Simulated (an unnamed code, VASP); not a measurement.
## MnSe in two plane-wave programs

Aim: how closely do two programs agree when they are given the same cell, functional and k mesh? The cell comes out of the VASP series on this material, whose earlier steps may have relaxed, scaled or displaced it; both programs get it as it stands.

Calculated with the unnamed code; plane waves, with VASP 6.6.1 beside it; relaxation of cell and atoms at LDA, DFT+U.

## Step 1: Starting point

The structure is trigonal, space group R-3m (No. 166). Conventional cell: a = 3.790 Å, b = 3.790 Å, c = 9.253 Å, α = 90.00°, β = 90.00°, γ = 120.00°. Se has 6 Mn at 2.68 Å nearest. Nearest to Mn lie 6 Se at 2.68 Å. Farther neighbours and most contacts between anions are not listed.

As a file:

```xyz
4
Lattice="0.0000 2.6797 2.6797 2.6797 0.0000 2.6797 5.3481 5.3481 0.0114" Properties=species:S:1:pos:R:3 pbc="T T T"
Se    2.6769    2.6769    2.6826
Se    5.3509    5.3509    2.6883
Mn    0.0000    0.0000    0.0000
Mn    2.6740    2.6740    0.0057
```

## Step 2: VASP: relaxation of cell and atoms, LDA, DFT+U

The relaxed volume is the usual yardstick between codes: its relative difference is about their pressure difference at one cell divided by the bulk modulus.

Lines of VASP's logs that name or quote its potential files are left out.

Input file INCAR:

```
SYSTEM = MnSe
PREC = Accurate
ENCUT = 450
EDIFF = 1E-06
NELM = 100
ISMEAR = 0
SIGMA = 0.03
LREAL = .FALSE.
ALGO = Normal
GGA = CA
NBANDS = 27
ISPIN = 2
MAGMOM = 0 0 4 -4
LDAU = .TRUE.
LDAUTYPE = 2
LDAUL = -1 2
LDAUU = 0 3.9
LDAUJ = 0 0
LDAUPRINT = 1
LASPH = .TRUE.
LMAXMIX = 4
LORBIT = 11
LWAVE = .FALSE.
LCHARG = .FALSE.
KPAR = 4
IBRION = 2
NSW = 50
ISIF = 3
EDIFFG = -0.006
```

Input file POSCAR:

```
MnSe
1.0
    0.0000000000      2.6797211997      2.6797211997
    2.6797211997      0.0000000000      2.6797211997
    5.3480608082      5.3480608082      0.0113815912
Se Mn
2 2
Direct
    0.5000000000      0.5000000000      0.2500000000
    0.5000000000      0.5000000000      0.7500000000
    0.0000000000      0.0000000000      0.0000000000
    0.0000000000      0.0000000000      0.5000000000
```

Input file KPOINTS:

```
Automatic mesh
0
Gamma
8 8 8
0 0 0
```

Potentials, in the order of the species: Se and Mn_pv (LDA family, release 64).

The run is started by

```bash
> mpirun -np 4 vasp_std
```

Numbers of over 12 decimals in the logs are rounded to 6 here.

Output:

```text
[banner, memory and clock lines left out]
running    4 mpi-ranks, on    1 nodes
 distrk:  each k-point on    1 cores,    4 groups
 distr:  one band on    1 cores,    1 groups

 POSCAR found type information on POSCAR SeMn
 POSCAR found :  2 types and       4 ions
 LDA part: xc-table for (Slater(with rela. corr.)+CA(PZ))
 , standard interpolation
 POSCAR, INCAR and KPOINTS ok, starting setup
 FFT: planning ... GRIDC
 FFT: planning ... GRID_SOFT
 FFT: planning ... GRID
 WAVECAR not read
 entering main loop
       N       E                     dE             d eps       ncg     rms          rms(c)
DAV:   1     0.343249283287E+03    0.34325E+03   -0.19429E+04  7772   0.134E+03
DAV:   2     0.308787730702E+00   -0.34294E+03   -0.33206E+03  7108   0.384E+02
DAV:   3    -0.240258342314E+02   -0.24335E+02   -0.23825E+02  8139   0.106E+02
DAV:   4    -0.246651516307E+02   -0.63932E+00   -0.63755E+00  7928   0.167E+01
DAV:   5    -0.246731608525E+02   -0.80092E-02   -0.80077E-02  8066   0.223E+00    0.138E+01
DAV:   6    -0.251030133909E+02   -0.42985E+00   -0.17879E+01  7218   0.437E+01    0.150E+01
DAV:   7    -0.258717907427E+02   -0.76878E+00   -0.23156E+00  7353   0.126E+01    0.806E+00
DAV:   8    -0.258265306604E+02    0.45260E-01   -0.22862E-01  8502   0.431E+00    0.468E+00
DAV:   9    -0.258379260851E+02   -0.11395E-01   -0.41739E-02  7578   0.196E+00    0.481E-01
DAV:  10    -0.258397095059E+02   -0.17834E-02   -0.10388E-02  8577   0.122E+00    0.188E-01
DAV:  11    -0.258400622323E+02   -0.35273E-03   -0.96791E-04  8429   0.250E-01    0.104E-01
DAV:  12    -0.258401354567E+02   -0.73224E-04   -0.15433E-04  8453   0.115E-01    0.474E-02
DAV:  13    -0.258401416093E+02   -0.61525E-05   -0.23589E-05  7703   0.332E-02    0.223E-02
DAV:  14    -0.258401423067E+02   -0.69741E-06   -0.33093E-06  6398   0.138E-02
   1 F= -.25840142E+02 E0= -.25840142E+02  d E =-.258401E+02  mag=     0.0000
 curvature:   0.00 expect dE= 0.000E+00 dE for cont linesearch  0.000E+00
 trial: gam= 0.00000 g(F)=  0.115E-58 g(S)=  0.300E-03 ort = 0.000E+00 (trialstep = 0.100E+01)
 search vector abs. value=  0.300E-03
 bond charge predicted
       N       E                     dE             d eps       ncg     rms          rms(c)
DAV:   1    -0.258453554918E+02   -0.52139E-02   -0.99375E-02  7826   0.386E+00    0.706E-01
DAV:   2    -0.258402893127E+02    0.50662E-02   -0.19427E-02  7852   0.191E+00    0.631E-01
DAV:   3    -0.258403996105E+02   -0.11030E-03   -0.74497E-04  7516   0.186E-01    0.141E-01
DAV:   4    -0.258402365917E+02    0.16302E-03   -0.30372E-04  8189   0.103E-01    0.805E-02
DAV:   5    -0.258401903084E+02    0.46283E-04   -0.98796E-05  7719   0.737E-02    0.409E-02
DAV:   6    -0.258401872828E+02    0.30256E-05   -0.89779E-06  7627   0.262E-02    0.128E-02
DAV:   7    -0.258401878811E+02   -0.59825E-06   -0.34977E-06  6235   0.198E-02
   2 F= -.25840188E+02 E0= -.25840188E+02  d E =-.455744E-04  mag=    -0.0000
 trial-energy change:   -0.000046  1 .order   -0.000094   -0.000300    0.000112
 step:   0.5539(harm=  0.7283)  dis= 0.00000  next Energy=   -25.840217 (dE=-0.748E-04)
 bond charge predicted
       N       E                     dE             d eps       ncg     rms          rms(c)
DAV:   1    -0.258412480675E+02   -0.10608E-02   -0.19887E-02  7830   0.173E+00    0.315E-01
DAV:   2    -0.258402413512E+02    0.10067E-02   -0.39093E-03  7880   0.855E-01    0.284E-01
DAV:   3    -0.258402617983E+02   -0.20447E-04   -0.14342E-04  7510   0.818E-02    0.634E-02
DAV:   4    -0.258402289144E+02    0.32884E-04   -0.61457E-05  8112   0.460E-02    0.362E-02
DAV:   5    -0.258402196295E+02    0.92850E-05   -0.19782E-05  7743   0.328E-02    0.183E-02
DAV:   6    -0.258402190309E+02    0.59858E-06   -0.16980E-06  5232   0.117E-02
   3 F= -.25840219E+02 E0= -.25840219E+02  d E =-.767242E-04  mag=    -0.0000
 curvature:  -0.21 expect dE=-0.423E-05 dE for cont linesearch -0.423E-05
 trial: gam=-0.19068 g(F)=  0.176E-58 g(S)=  0.198E-04 ort = 0.770E-04 (trialstep = 0.911E+00)
 search vector abs. value=  0.133E-05
 reached required accuracy - stopping structural energy minimisation
```

Parts of OUTCAR (step 2):

```text
ion  position               nearest neighbor table
   1  0.500  0.500  0.250-   3 2.68   4 2.68   3 2.68   4 2.68   3 2.68   4 2.68
   2  0.500  0.500  0.750-   3 2.68   4 2.68   3 2.68   4 2.68   4 2.68   3 2.68
   3  0.000  0.000  0.000-   1 2.68   2 2.68   1 2.68   2 2.68   2 2.68   1 2.68
   4  0.000  0.000  0.500-   1 2.68   2 2.68   1 2.68   2 2.68   1 2.68   2 2.68

  LATTYP: Found a trigonal (rhomboedric) cell.
 ALAT       =     6.5453668301
 COS(alpha) =     0.8323856329

 Subroutine GETGRP returns: Found 12 space group operations
 (whereof 12 operations were pure point group operations)

The static configuration has the point symmetry D_3d.

 Found     65 irreducible k-points:

   k-points           NKPTS =     65   k-points in BZ     NKDIM =     65   number of bands    NBANDS=     27

   dimension x,y,z NGX =    28 NGY =   28 NGZ =   54
   dimension x,y,z NGXF=    56 NGYF=   56 NGZF=  108

   ENCUT  =  450.0 eV  33.07 Ry    5.75 a.u.   6.55  6.55 13.08*2*pi/ulx,y,z

   NELECT =      38.0000    total number of electrons

 k-points in reciprocal lattice and weights: Automatic mesh
   0.00000000  0.00000000  0.00000000       0.002
   0.12500000  0.00000000  0.00000000       0.012
   0.25000000  0.00000000  0.00000000       0.012
   0.37500000  0.00000000  0.00000000       0.012
   0.50000000  0.00000000  0.00000000       0.006
   0.12500000  0.12500000  0.00000000       0.012
   0.25000000  0.12500000  0.00000000       0.023
   0.37500000  0.12500000  0.00000000       0.023
   0.50000000  0.12500000  0.00000000       0.023
[...]
0.00000000  0.00000000  0.50000000       0.002
   0.50000000  0.00000000  0.50000000       0.006

atom =   3  type =  2  l = 2

 onsite density matrix

spin component  1

  0.9275 -0.0001 -0.0011 -0.0001  0.0000
 -0.0001  0.9275 -0.0006  0.0001  0.0010
 -0.0011 -0.0006  0.9458 -0.0006 -0.0000
 -0.0001  0.0001 -0.0006  0.9275 -0.0010
  0.0000  0.0010 -0.0000 -0.0010  0.9458

spin component  2

  0.0201 -0.0000  0.0008 -0.0000 -0.0000
 -0.0000  0.0201  0.0004  0.0000 -0.0007
  0.0008  0.0004  0.1120  0.0004  0.0000
 -0.0000  0.0000  0.0004  0.0201  0.0007
 -0.0000 -0.0007  0.0000  0.0007  0.1120

 occupancies and eigenvectors

[...]
0.9275 -0.0001 -0.0011 -0.0001  0.0000
 -0.0001  0.9275 -0.0006  0.0001  0.0010
 -0.0011 -0.0006  0.9458 -0.0006  0.0000
 -0.0001  0.0001 -0.0006  0.9275 -0.0010
  0.0000  0.0010  0.0000 -0.0010  0.9458

 occupancies and eigenvectors

  o =  0.0201  v =  0.8164  0.4083 -0.0113  0.4082  0.0000  0.0000  0.0000  0.0000  0.0000  0.0000      0.0000  0.0000  0.0000  0.0000  0.0000  0.0000  0.0000  0.0000  0.0000  0.0000
  o =  0.0201  v = -0.0001  0.7070  0.0000 -0.7071  0.0113  0.0000  0.0000  0.0000  0.0000  0.0000      0.0000  0.0000  0.0000  0.0000  0.0000  0.0000  0.0000  0.0000  0.0000  0.0000
  o =  0.0202  v =  0.5774 -0.5774  0.0000 -0.5774 -0.0000  0.0000  0.0000  0.0000  0.0000  0.0000      0.0000  0.0000  0.0000  0.0000  0.0000  0.0000  0.0000  0.0000  0.0000  0.0000
  o =  0.1120  v =  0.0092  0.0042  0.9989  0.0050  0.0466  0.0000  0.0000  0.0000  0.0000  0.0000      0.0000  0.0000  0.0000  0.0000  0.0000  0.0000  0.0000  0.0000  0.0000  0.0000
  o =  0.1120  v =  0.0004  0.0082  0.0466 -0.0077 -0.9989  0.0000  0.0000  0.0000  0.0000  0.0000      0.0000  0.0000  0.0000  0.0000  0.0000  0.0000  0.0000  0.0000  0.0000  0.0000
  o =  0.9273  v =  0.0000  0.0000  0.0000  0.0000  0.0000  0.2708  0.8004  0.0248 -0.5296 -0.0702      0.0000  0.0000  0.0000  0.0000  0.0000  0.0000  0.0000  0.0000  0.0000  0.0000
  o =  0.9273  v =  0.0000  0.0000  0.0000  0.0000  0.0000  0.7679  0.1494  0.0702  0.6185  0.0248      0.0000  0.0000  0.0000  0.0000  0.0000  0.0000  0.0000  0.0000  0.0000  0.0000
  o =  0.9277  v =  0.0000  0.0000  0.0000  0.0000  0.0000 -0.5774  0.5774 -0.0000  0.5774  0.0000      0.0000  0.0000  0.0000  0.0000  0.0000  0.0000  0.0000  0.0000  0.0000  0.0000
  o =  0.9459  v =  0.0000  0.0000  0.0000  0.0000  0.0000 -0.0028 -0.0540  0.0461  0.0512 -0.9962      0.0000  0.0000  0.0000  0.0000  0.0000  0.0000  0.0000  0.0000  0.0000  0.0000
  o =  0.9459  v =  0.0000  0.0000  0.0000  0.0000  0.0000  0.0607  0.0279 -0.9962  0.0328 -0.0461      0.0000  0.0000  0.0000  0.0000  0.0000  0.0000  0.0000  0.0000  0.0000  0.0000

 average (electrostatic) potential at core
       1 -58.3334       2 -58.3334       3 -69.7566       4 -69.7566

 E-fermi :   5.8051

 spin component 1
 k-point     1 :       0.0000    0.0000    0.0000
  band No.  band energies     occupation
    ...
     15       4.5014      1.00000
     16       4.5014      1.00000
     17       4.8900      1.00000
     18       4.8900      1.00000
     19       4.9242      1.00000
     20       7.8546      0.00000
     21       7.9337      0.00000
     22       7.9337      0.00000
     23       8.0313      0.00000
     24       8.8689      0.00000
    ...

 k-point     2 :       0.1250    0.0000    0.0000
  band No.  band energies     occupation
    ...
     15       3.6292      1.00000
     16       3.8374      1.00000
     17       4.0889      1.00000
     18       5.1147      1.00000
     19       5.1477      1.00000
     20       7.7838      0.00000
     21       7.9860      0.00000
     22       8.1166      0.00000
     23       8.6122      0.00000
     24       8.7315      0.00000
    ...

 k-point     3 :       0.2500    0.0000    0.0000
  band No.  band energies     occupation
    ...
     15       2.2955      1.00000
     16       2.7923      1.00000
     17       3.5844      1.00000
     18       5.0560      1.00000
     19       5.0910      1.00000
     20       7.5002      0.00000
     21       8.0885      0.00000
     22       8.3306      0.00000
     23       8.6697      0.00000
     24       8.6997      0.00000
    ...

 k-point     4 :       0.3750    0.0000    0.0000
  band No.  band energies     occupation
    ...
     15       1.9810      1.00000
     16       2.6054      1.00000
     17       3.2026      1.00000
     18       4.7717      1.00000
     19       4.9355      1.00000
     20       7.2627      0.00000
     21       7.7654      0.00000
     22       8.3962      0.00000
     23       8.4694      0.00000
     24       9.1573      0.00000
    ...

 k-point     5 :       0.5000    0.0000    0.0000
  band No.  band energies     occupation
    ...
     15       1.8502      1.00000
     16       3.0376      1.00000
     17       3.0674      1.00000
     18       4.6329      1.00000
     19       4.8533      1.00000
     20       6.9583      0.00000
     21       7.1941      0.00000
     22       8.5997      0.00000
     23       8.6817      0.00000
     24       8.9026      0.00000
    ...

 k-point     6 :       0.1250    0.1250    0.0000
  band No.  band energies     occupation
    ...
     15       3.2511      1.00000
     16       4.4045      1.00000
     17       4.4411      1.00000
     18       4.6192      1.00000
     19       4.6577      1.00000
     20       7.8285      0.00000
     21       7.8628      0.00000
     22       8.1270      0.00000
     23       8.4647      0.00000
     24       9.1117      0.00000
    ...

  Total       -0.0233414     -0.0233414     -0.0233414      0.0009455     -0.0009455     -0.0009455
  in kB       -0.4883010     -0.4883010     -0.4883010      0.0197803     -0.0197803     -0.0197803
  external PRESSURE =      -0.4883010 kB  Pullay stress =       0.0000000 kB

  energy-cutoff  :      450.00
  volume of cell :       76.59
      direct lattice vectors                 reciprocal lattice vectors
    -0.000000000  2.678067116  2.678067116    -0.186898977  0.186504660  0.186898977
     2.678067116 -0.000000000  2.678067116     0.186504660 -0.186898977  0.186898977
     5.344857715  5.344857715  0.011276517     0.093646647  0.093646647 -0.093646647

 POSITION                                       TOTAL-FORCE (eV/Angst)
 -----------------------------------------------------------------------------------
      2.67525      2.67525      2.68089        -0.000000     -0.000000      0.000000
      5.34768      5.34768      2.68652         0.000000      0.000000     -0.000000
      0.00000      0.00000      0.00000        -0.000000      0.000000     -0.000000
      2.67243      2.67243      0.00564         0.000000      0.000000      0.000000
 -----------------------------------------------------------------------------------
    total drift:                                0.000000      0.000000      0.000000

  FREE ENERGIE OF THE ION-ELECTRON SYSTEM (eV)
  ---------------------------------------------------
  free  energy   TOTEN  =       -25.8402190309 eV

  energy  without entropy=      -25.8402190309  energy(sigma->0) =      -25.84021903

 reached required accuracy - stopping structural energy minimisation

 total charge
# of ion       s       p       d       tot
------------------------------------------
    1        1.446   2.463   0.029   3.939
    2        1.446   2.463   0.029   3.939
    3        0.237   6.177   4.940  11.354
    4        0.237   6.177   4.940  11.354
--------------------------------------------------
tot          3.368  17.282   9.938  30.587

 magnetization (x)
# of ion       s       p       d       tot
------------------------------------------
    1        0.000   0.000   0.000   0.000
    2        0.000   0.000   0.000   0.000
    3        0.018   0.015   4.380   4.414
    4       -0.018  -0.015  -4.380  -4.414
--------------------------------------------------
tot          0.000   0.000   0.000   0.000

[... 1 further part left out ...]
```

The magnetic state follows from one typed start and may not be the lowest. The gap is read on the k-mesh alone, so it is an upper bound where the band edges lie off the mesh. The run keeps the 12 symmetry operations of its start, so it cannot find a distortion of lower symmetry.

[end of part 1 of 2]

[Lines on the potential files, build, host, timing and source positions are cut from VASP's logs without a mark.]

[Logs are printed without paths, hosts, clocks, repeated set-up lines and the standing remarks that a program may print on its own settings, such as how far it seeks lower states.]

[Hosts, paths, dates, database ids (printed as entryN), source tags and the programs' standing remarks are cut or masked in the printed files.]
